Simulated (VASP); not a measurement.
# TlAu3 (Pm-3m) in VASP: single point with LDA

Aim: the single point of TlAu3 with LDA.

Everything below comes from runs of VASP 6.6.1. Logs are shortened: lines on timing, memory, paths and dates and some standing lists are left out, and cuts for length are marked.

## (1) The cell of the first run

It takes space group Pm-3m (No. 221, cubic). The conventional cell has a = 4.531 Å, b = 4.531 Å, c = 4.531 Å, α = 90.00°, β = 90.00°, γ = 90.00°. Around Tl (site symmetry m-3m) lie 12 Au at 3.20 Å. Au (site symmetry 4/mmm) is surrounded by 4 Tl at 3.20 Å and 8 Au at 3.20 Å.

The cell comes from a database or a generator and needn't be the stable form of this composition.

## (2) Single point, LDA (functional LDA, strained and moved within the space group)

INCAR

```
SYSTEM = TlAu3
ALGO = Normal ; EDIFF = 1E-7
ENCUT = 520 ; ISIF = 2
ISMEAR = 0 ; LASPH = .TRUE.
LCHARG = .FALSE. ; LREAL = .FALSE.
LWAVE = .FALSE. ; NBANDS = 31
NELM = 100 ; PREC = Accurate
SIGMA = 0.1
```

KPOINTS

```
k-points
0
G
  10 10 10
  0 0 0
```

POSCAR

```
TlAu3
1.0
    4.5305685652      0.0000000000      0.0000000000
    0.0000000000      4.5305685652      0.0000000000
    0.0000000000      0.0000000000      4.5305685652
Tl Au
1 3
Direct
    0.0000000000      0.0000000000      0.0000000000
    0.0000000000      0.5000000000      0.5000000000
    0.5000000000      0.0000000000      0.5000000000
    0.5000000000      0.5000000000      0.0000000000
```

Potentials or basis: VASP PAW LDA potentials, release 64 (Tl_d, Au).

On the command line:

```sh
cat potpaw_LDA.64/Tl_d/POTCAR potpaw_LDA.64/Au/POTCAR > POTCAR
mpirun -np 1 vasp_std > vasp.out
```

OUTCAR:

```text
SYSTEM = TlAu3
   EDIFF = 1E-7
   ENCUT = 520
   ISIF = 2
   ISMEAR = 0
   LASPH = .TRUE.
   LREAL = .FALSE.
   NELM = 100
   PREC = Accurate

 ion  position               nearest neighbor table
   1  0.000  0.000  0.000-   2 3.20   3 3.20   4 3.20   2 3.20   3 3.20   2 3.20   4 3.20   2 3.20
                             3 3.20   4 3.20   3 3.20   4 3.20
   2  0.000  0.500  0.500-   1 3.20   3 3.20   4 3.20   1 3.20   4 3.20   1 3.20   3 3.20   1 3.20
                             3 3.20   4 3.20   4 3.20   3 3.20
   3  0.500  0.000  0.500-   1 3.20   2 3.20   4 3.20   1 3.20   4 3.20   2 3.20   4 3.20   4 3.20
                             1 3.20   2 3.20   1 3.20   2 3.20
   4  0.500  0.500  0.000-   1 3.20   2 3.20   3 3.20   2 3.20   3 3.20   1 3.20   3 3.20   3 3.20
                             1 3.20   2 3.20   2 3.20   1 3.20

  LATTYP: Found a simple cubic cell.
 ALAT       =     4.5305685652

  Lattice vectors:

 A1 = (   4.5305685652,   0.0000000000,   0.0000000000)
 A2 = (   0.0000000000,   4.5305685652,   0.0000000000)
 A3 = (   0.0000000000,   0.0000000000,   4.5305685652)

Analysis of symmetry for initial positions (statically):
=====================================================================
 Subroutine PRICEL returns:
 Original cell was already a primitive cell.

 Routine SETGRP: Setting up the symmetry group for a
 simple cubic supercell.

 Subroutine GETGRP returns: Found 48 space group operations
 (whereof 48 operations were pure point group operations)
 out of a pool of 48 trial point group operations.

The static configuration has the point symmetry O_h .

Analysis of symmetry for dynamics (positions and initial velocities):
=====================================================================
 Subroutine PRICEL returns:
 Original cell was already a primitive cell.

 Routine SETGRP: Setting up the symmetry group for a
 simple cubic supercell.

 Subroutine GETGRP returns: Found 48 space group operations
 (whereof 48 operations were pure point group operations)
 out of a pool of 48 trial point group operations.

The dynamic configuration has the point symmetry O_h .

 Subroutine INISYM returns: Found 48 space group operations
 (whereof 48 operations are pure point group operations),
 and found     1 'primitive' translations

----------------------------------------------------------------------------------------

                                     Primitive cell
[... 90 lines left out ...]
   LNONCOLLINEAR =      F non collinear calculations
   LSORBIT =      F    spin-orbit coupling
   LASPH  =      T    aspherical Exc in radial PAW
   ENCUT  =  520.0 eV  38.22 Ry    6.18 a.u.   8.42  8.42  8.42*2*pi/ulx,y,z
   NELM   =    100;   NELMIN=  2; NELMDL= -5     # of ELM steps
   EDIFF  = 0.1E-06   stopping-criterion for ELM
   LREAL  =      F    real-space projection
   EDIFFG = 0.1E-05   stopping-criterion for IOM
   NSW    =      0    number of steps for IOM
   IBRION =     -1    ionic relax: 0-MD 1-quasi-New 2-CG
   NFREE  =      0    steps in history (QN), initial steepest desc. (CG)
   ISIF   =      2    stress and relaxation
   ISYM   =      2    0-nonsym 1-usesym 2-fastsym
   POTIM  = 0.5000    time-step for ionic-motion
   TEBEG  =    0.0;   TEEND  =   0.0 temperature during run
   PSTRESS=    0.0 pullay stress
   NELECT =      46.0000    total number of electrons
   NUPDOWN=      -1.0000    fix difference up-down
   EMIN   =  10.00;   EMAX   =-10.00  energy-range for DOS
   EFERMI =   0.00;   METHOD = LEGACY
   ISMEAR =     0;   SIGMA  =   0.10  broadening in eV -4-tet -1-fermi 0-gaus
   EFERMI_NEDOS =   21; number of points for ismear=-14 and -15
   IALGO  =     38    algorithm
   IMIX   =      4    mixing-type and parameters
     AMIX     =   0.40;   BMIX     =  1.00
     AMIX_MAG =   1.60;   BMIX_MAG =  1.00
  volume/ion in A,a.u.               =      23.25       156.89
  Fermi-wavevector in a.u.,A,eV,Ry     =   1.294717  2.446660 22.807327  1.676291
  Thomas-Fermi vector in A             =   2.426282
   LORBIT       =      0    0 simple, 1 ext, 2 COOP (PROOUT), +10 PAW based schemes
   GGA     = CA    functional components
   LHFCALC =     F    Hartree Fock is set to
   AEXX    =    0.0000 exact exchange contribution
   IVDW    =     0    specifies the selected vdW correction
   LEPSILON=     F    determine dielectric tensor
   LRPA    =     F    only Hartree local field effects (RPA)
 non-spin polarized calculation
 Gauss-broadening in eV      SIGMA  =   0.10
  energy-cutoff  :      520.00
  volume of cell :       92.99
 maximum number of plane-waves:      2523
 NGX is ok and might be reduce to    36
   NGX = 17   NGY = 17   NGZ = 17

 number of electron      46.0000020 magnetization

 Free energy of the ion-electron system (eV)
  ---------------------------------------------------
  ext. energy  EPLUGINS =         0.00000000
  ---------------------------------------------------
  free energy    TOTEN  =       -14.51904660 eV

  energy without entropy =      -14.51056390  energy(sigma->0) =      -14.51480525

 E-fermi :   5.8527     XC(G=0): -11.3289

 val. band max:        5.8434410582   @ k =   0.5000   0.5000   0.5000
 cond. band min:       5.9004499532   @ k =   0.5000   0.3000   0.0000
 fundamental gap:      0.0570088950
 Fermi energy:         5.8526903007

 k-point     1 :       0.0000    0.0000    0.0000
  band No.  band energies     occupation
      1      -5.1226      2.00000
      2      -5.1226      2.00000
      3      -5.0753      2.00000
      4      -5.0753      2.00000
      5      -5.0753      2.00000
      6      -2.7317      2.00000
[... 805 lines left out ...]
     30      13.6524      0.00000
     31      13.8185      0.00000

 [... further k-points ...]
[... 5 lines left out ...]
  --------------------------------------------------------------------------------------
  -------------------------------------------------------------------------------------
  Total       -9.0689275     -9.0689275     -9.0689275     -0.0000000      0.0000000     -0.0000000
  in kB     -156.2458146   -156.2458146   -156.2458146     -0.0000000      0.0000000     -0.0000000
  external PRESSURE =    -156.2458146 kB  Pullay stress =       0.0000000 kB

 VOLUME and BASIS-vectors are now :
 -----------------------------------------------------------------------------
  energy-cutoff  :      520.00
  volume of cell :       92.99
      direct lattice vectors                 reciprocal lattice vectors
     4.530568565  0.000000000  0.000000000     0.220722849  0.000000000  0.000000000
     0.000000000  4.530568565  0.000000000     0.000000000  0.220722849  0.000000000
     0.000000000  0.000000000  4.530568565     0.000000000  0.000000000  0.220722849

 POSITION                                       TOTAL-FORCE (eV/Angst)
 -----------------------------------------------------------------------------------
      0.00000      0.00000      0.00000         0.000000      0.000000      0.000000
      0.00000      2.26528      2.26528         0.000000      0.000000      0.000000
      2.26528      0.00000      2.26528         0.000000      0.000000      0.000000
      2.26528      2.26528      0.00000         0.000000      0.000000      0.000000
 -----------------------------------------------------------------------------------
    total drift:                                0.000000      0.000000      0.000000

  FREE ENERGIE OF THE ION-ELECTRON SYSTEM (eV)
  ---------------------------------------------------
  free  energy   TOTEN  =       -14.5190466003 eV

  energy  without entropy=      -14.5105639040  energy(sigma->0) =      -14.51480525
```

stdout:

```text
POSCAR found type information on POSCAR TlAu
 POSCAR found :  2 types and       4 ions
 scaLAPACK will be used
 LDA part: xc-table for (Slater(with rela. corr.)+CA(PZ))
 , standard interpolation
 POSCAR, INCAR and KPOINTS ok, starting setup
 FFT: planning ... GRIDC
 FFT: planning ... GRID_SOFT
 FFT: planning ... GRID
 WAVECAR not read
 entering main loop
```

Run time: 2 min. Hardware: 1 thread of AMD EPYC 7R43 (Zen 3), shared host; peak memory 0.23 GiB.

Results:

```yaml
Free_energy: -14.5190 eV
Pressure: -15.6 GPa
Band_gap_on_the_k_mesh: none (metal or under the smearing width)
```

Caveat: so large a pressure means that the cell lies far from this level's equilibrium, or that cutoff or potentials fall short. Spin-orbit coupling is left out, which matters for the levels of Au, Tl.
